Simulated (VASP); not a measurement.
# CaB2H8 (Fddd) in VASP: electric field gradients with PBEsol

Aim: the electric field gradients of CaB2H8 with PBEsol.

All numbers are computed with VASP 6.6.1; they aren't measurements. Logs are shortened: lines on timing, memory, paths and dates and some standing lists are left out, and cuts for length are marked.

## 1. The cell of the first run

The structure is orthorhombic, space group Fddd (No. 70). Conventional cell: a = 7.502 Å, b = 8.790 Å, c = 13.178 Å, α = 90.00°, β = 90.00°, γ = 90.00°. Ca (site symmetry 222) has 12 H at 2.31 to 2.61 Å and 6 B at 2.88 to 2.92 Å within 3.1 Å. B (site symmetry 2) has 4 H at 1.23 to 1.24 Å within 1.6 Å. Within 1.6 Å of H (site symmetry 1) lie 1 B at 1.23 Å. H (site symmetry 1) has 1 B at 1.24 Å within 1.7 Å.

## 2. Electric field gradients, PBEsol

Contents of INCAR:

```
ALGO     = Normal         # electronic algorithm
EDIFF    = 1E-8           # SCF threshold, eV
ENCUT    = 520            # plane-wave cutoff, eV
GGA      = PS             # functional
ISIF     = 2              # what is computed and relaxed
ISMEAR   = 0              # smearing method
LASPH    = T              # aspherical terms in the spheres
LCHARG   = F              # write CHGCAR
LEFG     = T            
LREAL    = Auto         
LWAVE    = F              # write WAVECAR
NBANDS   = 41             # bands
NELM     = 60             # most SCF steps
PREC     = Accurate       # precision mode
SIGMA    = 0.01           # smearing width, eV
```

Contents of KPOINTS:

```
k-points
0
Gamma
  4 4 4
```

Contents of POSCAR:

```
CaB2H8
1.0
    0.0000000000      4.3948520000      6.5890680000
    3.7512250000      0.0000000000      6.5890680000
    3.7512250000      4.3948520000      0.0000000000
Ca B H
2 4 16
Direct
    0.5000000000      0.5000000000      0.5000000000
    0.7500000000      0.7500000000      0.7500000000
    0.7187439062      0.7187439062      0.2812560938
    0.2812560938      0.2812560938      0.7187439062
    0.5312560938      0.5312560938      0.9687439062
    0.9687439062      0.9687439062      0.5312560938
    0.3538671795      0.5998844258      0.9198485863
    0.5998844258      0.3538671795      0.1263998084
    0.9198485863      0.1263998084      0.3538671795
    0.1263998084      0.9198485863      0.5998844258
    0.8961328205      0.6501155742      0.3301514137
    0.6501155742      0.8961328205      0.1236001916
    0.3301514137      0.1236001916      0.8961328205
    0.1236001916      0.3301514137      0.6501155742
    0.5284025994      0.8032213397      0.4692439694
    0.8032213397      0.5284025994      0.1991320915
    0.4692439694      0.1991320915      0.5284025994
    0.1991320915      0.4692439694      0.8032213397
    0.7215974006      0.4467786603      0.7807560306
    0.4467786603      0.7215974006      0.0508679085
    0.7807560306      0.0508679085      0.7215974006
    0.0508679085      0.7807560306      0.4467786603
```

Potentials or basis: VASP PAW PBE potentials, release 64 (Ca_sv, B, H).

On the command line:

```console
$ cat potpaw_PBE.64/Ca_sv/POTCAR potpaw_PBE.64/B/POTCAR potpaw_PBE.64/H/POTCAR > POTCAR
$ mpirun -np 1 vasp_std > vasp.out
```

OUTCAR:

```text
EDIFF = 1E-8
   ENCUT = 520
   GGA = PS
   ISIF = 2
   ISMEAR = 0
   LASPH = T
   LREAL = Auto
   NELM = 60
   PREC = Accurate

 ion  position               nearest neighbor table
   1  0.500  0.500  0.500-
   2  0.750  0.750  0.750-
   3  0.719  0.719  0.281-  11 1.23  12 1.23  15 1.24  16 1.24
   4  0.281  0.281  0.719-  13 1.23  14 1.23  17 1.24  18 1.24
   5  0.531  0.531  0.969-   7 1.23   8 1.23  19 1.24  20 1.24
   6  0.969  0.969  0.531-   9 1.23  10 1.23  21 1.24  22 1.24
   7  0.354  0.600  0.920-   5 1.23
   8  0.600  0.354  0.126-   5 1.23
   9  0.920  0.126  0.354-   6 1.23
  10  0.126  0.920  0.600-   6 1.23
  11  0.896  0.650  0.330-   3 1.23
  12  0.650  0.896  0.124-   3 1.23
[... 8 lines left out ...]
  21  0.781  0.051  0.722-   6 1.24
  22  0.051  0.781  0.447-   6 1.24

  LATTYP: Found a face centered orthorhombic cell.
 ALAT       =     7.5024500000
 B/A-ratio  =     1.1715778179
 C/A-ratio  =     1.7565110064

  Lattice vectors:

 A1 = (   0.0000000000,   4.3948520000,   6.5890680000)
 A2 = (   3.7512250000,   0.0000000000,   6.5890680000)
 A3 = (   3.7512250000,   4.3948520000,   0.0000000000)

Analysis of symmetry for initial positions (statically):
=====================================================================
 Subroutine PRICEL returns:
 Original cell was already a primitive cell.

 Routine SETGRP: Setting up the symmetry group for a
 face centered orthorhombic supercell.

 Subroutine GETGRP returns: Found  8 space group operations
 (whereof  4 operations were pure point group operations)
 out of a pool of  8 trial point group operations.

The static configuration has the point symmetry D_2 .
 The point group associated with its full space group is D_2h.

Analysis of symmetry for dynamics (positions and initial velocities):
=====================================================================
 Subroutine PRICEL returns:
 Original cell was already a primitive cell.

 Routine SETGRP: Setting up the symmetry group for a
 face centered orthorhombic supercell.

 Subroutine GETGRP returns: Found  8 space group operations
 (whereof  4 operations were pure point group operations)
 out of a pool of  8 trial point group operations.

The dynamic configuration has the point symmetry D_2 .
 The point group associated with its full space group is D_2h.

 Subroutine INISYM returns: Found  8 space group operations
 (whereof  4 operations are pure point group operations),
 and found     1 'primitive' translations

----------------------------------------------------------------------------------------

                                     Primitive cell

  volume of cell :     217.2558

  direct lattice vectors                    reciprocal lattice vectors
     0.000000000  4.394852000  6.589068000    -0.133289792  0.113769474  0.075883266
     3.751225000  0.000000000  6.589068000     0.133289792 -0.113769474  0.075883266
     3.751225000  4.394852000  0.000000000     0.133289792  0.113769474 -0.075883266

  length of vectors
     7.920261436  7.582051577  5.778097706     0.190965787  0.190965787  0.190965787

  position of ions in fractional coordinates (direct lattice)
     0.500000000  0.500000000  0.500000000
     0.750000000  0.750000000  0.750000000
     0.718743906  0.718743906  0.281256094
     0.281256094  0.281256094  0.718743906
     0.531256094  0.531256094  0.968743906
     0.968743906  0.968743906  0.531256094
[... 14 lines left out ...]
     0.780756031  0.050867909  0.721597401
     0.050867909  0.780756031  0.446778660

  ion indices of the primitive-cell ions
   primitive index   ion index
                 1           1
                 2           2
[... 85 lines left out ...]
   EDIFF  = 0.1E-07   stopping-criterion for ELM
   LREAL  =      T    real-space projection
   EDIFFG = 0.1E-06   stopping-criterion for IOM
   NSW    =      0    number of steps for IOM
   IBRION =     -1    ionic relax: 0-MD 1-quasi-New 2-CG
   NFREE  =      0    steps in history (QN), initial steepest desc. (CG)
   ISIF   =      2    stress and relaxation
   ISYM   =      2    0-nonsym 1-usesym 2-fastsym
   POTIM  = 0.5000    time-step for ionic-motion
   TEBEG  =    0.0;   TEEND  =   0.0 temperature during run
   PSTRESS=    0.0 pullay stress
   NELECT =      48.0000    total number of electrons
   NUPDOWN=      -1.0000    fix difference up-down
   EMIN   =  10.00;   EMAX   =-10.00  energy-range for DOS
   EFERMI =   0.00;   METHOD = LEGACY
   ISMEAR =     0;   SIGMA  =   0.01  broadening in eV -4-tet -1-fermi 0-gaus
   EFERMI_NEDOS =   21; number of points for ismear=-14 and -15
   IALGO  =     38    algorithm
   IMIX   =      4    mixing-type and parameters
     AMIX     =   0.40;   BMIX     =  1.00
     AMIX_MAG =   1.60;   BMIX_MAG =  1.00
  volume/ion in A,a.u.               =       9.88        66.64
  Fermi-wavevector in a.u.,A,eV,Ry     =   0.989688  1.870238 13.326655  0.979482
  Thomas-Fermi vector in A             =   2.121304
   LORBIT       =      0    0 simple, 1 ext, 2 COOP (PROOUT), +10 PAW based schemes
   GGA     = PS    functional components
   LHFCALC =     F    Hartree Fock is set to
   AEXX    =    0.0000 exact exchange contribution
   IVDW    =     0    specifies the selected vdW correction
   LEPSILON=     F    determine dielectric tensor
   LRPA    =     F    only Hartree local field effects (RPA)
 non-spin polarized calculation
 Gauss-broadening in eV      SIGMA  =   0.01
  energy-cutoff  :      520.00
  volume of cell :      217.26
 maximum number of plane-waves:      5861
 NGX is ok and might be reduce to    60
   NGX = 29   NGY = 29   NGZ = 21

 number of electron      47.9999995 magnetization

 Free energy of the ion-electron system (eV)
  ---------------------------------------------------
  ext. energy  EPLUGINS =         0.00000000
  ---------------------------------------------------
  free energy    TOTEN  =       -92.53619289 eV

  energy without entropy =      -92.53619289  energy(sigma->0) =      -92.53619289

 E-fermi :  -2.8753     XC(G=0):  -7.7714

 val. band max:       -2.9425913255   @ k =   0.0000   0.0000   0.0000
 cond. band min:       1.7990830172   @ k =   0.0000   0.0000   0.0000
 fundamental gap:      4.7416743427
 Fermi energy:        -2.8753051945

 k-point     1 :       0.0000    0.0000    0.0000
  band No.  band energies     occupation
      1     -41.0849      2.00000
      2     -41.0823      2.00000
      3     -22.2076      2.00000
      4     -22.1881      2.00000
      5     -22.1832      2.00000
      6     -22.1772      2.00000
[... 691 lines left out ...]
     35       5.1150      0.00000
     36       5.1150      0.00000
 [bands above 36 left out]

------------------------ aborting loop because EDIFF is reached ----------------------------------------

  FORCE on cell =-STRESS in cart. coord.  units (eV):
  Direction    XX          YY          ZZ          XY          YZ          ZX
  --------------------------------------------------------------------------------------
  -------------------------------------------------------------------------------------
  Total       -1.6756005     -1.9983982     -1.5129760      0.0000000      0.0000000      0.0000000
  in kB      -12.3569050    -14.7374130    -11.1576124      0.0000000      0.0000000      0.0000000
  external PRESSURE =     -12.7506435 kB  Pullay stress =       0.0000000 kB

 VOLUME and BASIS-vectors are now :
 -----------------------------------------------------------------------------
  energy-cutoff  :      520.00
  volume of cell :      217.26
      direct lattice vectors                 reciprocal lattice vectors
     0.000000000  4.394852000  6.589068000    -0.133289792  0.113769474  0.075883266
     3.751225000  0.000000000  6.589068000     0.133289792 -0.113769474  0.075883266
     3.751225000  4.394852000  0.000000000     0.133289792  0.113769474 -0.075883266

 POSITION                                       TOTAL-FORCE (eV/Angst)
 -----------------------------------------------------------------------------------
      3.75122      4.39485      6.58907        -0.000000      0.000000      0.000000
      5.62684      6.59228      9.88360        -0.000000     -0.000000      0.000000
      3.75122      4.39485      9.47170        -0.000000     -0.000000      0.003146
      3.75122      4.39485      3.70643        -0.000000     -0.000000     -0.003146
      5.62684      6.59228      7.00097        -0.000000      0.000000     -0.003146
      5.62684      6.59228     12.76624        -0.000000      0.000000      0.003146
[... 14 lines left out ...]
      2.89769      6.60262      5.47963         0.014198      0.000055     -0.007306
      4.60476      2.18708      5.47963        -0.014198     -0.000055     -0.007306
 -----------------------------------------------------------------------------------
    total drift:                               -0.000000     -0.000000     -0.000000

  FREE ENERGIE OF THE ION-ELECTRON SYSTEM (eV)
  ---------------------------------------------------
  free  energy   TOTEN  =       -92.5361928945 eV

  energy  without entropy=      -92.5361928945  energy(sigma->0) =      -92.53619289

 Electric field gradients (V/A^2)
---------------------------------------------------------------------
 ion       V_xx      V_yy      V_zz      V_xy      V_xz      V_yz
---------------------------------------------------------------------
   1      -7.524     6.824     0.700     0.001     0.001     0.001
   2      -7.524     6.824     0.700     0.001     0.001     0.001
   3       1.799    -1.823     0.024     1.252    -0.000     0.000
   4       1.799    -1.823     0.024    -1.251     0.000     0.000
   5       1.799    -1.823     0.024     1.252    -0.000     0.000
   6       1.799    -1.823     0.024    -1.251     0.000     0.000
[... 14 lines left out ...]
  21       8.066    -9.076     1.010    -0.703   -11.303    -0.506
  22       8.066    -9.077     1.010    -0.703    11.301     0.505
---------------------------------------------------------------------

 Electric field gradients after diagonalization (V/A^2)
 (convention: |V_zz| > |V_xx| > |V_yy|)
----------------------------------------------------------------------
 ion       V_xx      V_yy      V_zz     asymmetry (V_yy - V_xx)/ V_zz
----------------------------------------------------------------------
   1       6.824     0.700    -7.524       0.814
   2       6.824     0.700    -7.524       0.814
   3       2.189     0.024    -2.213       0.978
   4       2.189     0.024    -2.213       0.978
   5       2.189     0.024    -2.213       0.978
   6       2.189     0.024    -2.213       0.978
[... 14 lines left out ...]
  21      -9.402    -6.979    16.382       0.148
  22      -9.402    -6.978    16.380       0.148
----------------------------------------------------------------------

           NMR quadrupolar parameters

 Cq : quadrupolar parameter    Cq=e*Q*V_zz/h
 eta: asymmetry parameters     (V_yy - V_xx)/ V_zz
 Q  : nuclear electric quadrupole moment in mb (millibarn)
----------------------------------------------------------------------
 ion       Cq(MHz)       eta       Q (mb)
----------------------------------------------------------------------
   1      -0.018       0.814       1.000
   2      -0.018       0.814       1.000
   3      -0.005       0.978       1.000
   4      -0.005       0.978       1.000
   5      -0.005       0.978       1.000
   6      -0.005       0.978       1.000
[... 14 lines left out ...]
  21       0.040       0.148       1.000
  22       0.040       0.148       1.000
----------------------------------------------------------------------
```

Run time: 4.5 min. Hardware: 1 thread of Intel Xeon 6975P-C (Granite Rapids), shared host; peak memory 0.44 GiB.

Results:

| Quantity | Value |
| --- | --- |
| Free energy | -92.5362 eV |
| Pressure | -1.3 GPa |
| Largest force | 0.016 eV/Å |
| Band gap on the k mesh | 4.74 eV |
| Largest electric field gradient by atom | Ca -7.5; B -2.2; H +17.7, +16.4 (each value once) V/Å² |

Forces on the atoms (eV/Å):
```
Ca   0.000  0.000  0.000
Ca   0.000  0.000  0.000
B    0.000  0.000  0.003
B    0.000  0.000 -0.003
B    0.000  0.000 -0.003
B    0.000  0.000  0.003
H    0.002 -0.004 -0.012
H   -0.002  0.004 -0.012
H   -0.002 -0.004  0.012
H    0.002  0.004  0.012
H   -0.002  0.004  0.012
H    0.002 -0.004  0.012
H    0.002  0.004 -0.012
H   -0.002 -0.004 -0.012
H    0.014  0.000 -0.007
H   -0.014  0.000 -0.007
H   -0.014  0.000  0.007
H    0.014  0.000  0.007
H   -0.014  0.000  0.007
H    0.014  0.000  0.007
H    0.014  0.000 -0.007
H   -0.014  0.000 -0.007
```

Electric field gradients, principal values (V/Å²):
```csv
atom,least,middle,greatest (by size)
1 Ca,0.700,6.824,-7.524
2 Ca,0.700,6.824,-7.524
3 B,0.024,2.189,-2.213
4 B,0.024,2.189,-2.213
5 B,0.024,2.189,-2.213
6 B,0.024,2.189,-2.213
7 H,-7.507,-10.163,17.671
8 H,-7.508,-10.163,17.672
9 H,-7.508,-10.164,17.672
10 H,-7.508,-10.163,17.671
11 H,-7.507,-10.163,17.671
12 H,-7.508,-10.163,17.672
13 H,-7.508,-10.164,17.672
14 H,-7.508,-10.163,17.671
15 H,-6.979,-9.401,16.381
16 H,-6.978,-9.403,16.380
17 H,-6.979,-9.402,16.382
18 H,-6.978,-9.402,16.380
19 H,-6.979,-9.401,16.381
20 H,-6.978,-9.403,16.380
21 H,-6.979,-9.402,16.382
22 H,-6.978,-9.402,16.380
```

Caveat: without QUAD_EFG the Cq values of the log hold for a quadrupole moment of 1 mb, not for the nuclei; the PAW data sets were made with another functional, which shifts forces and pressure a little.
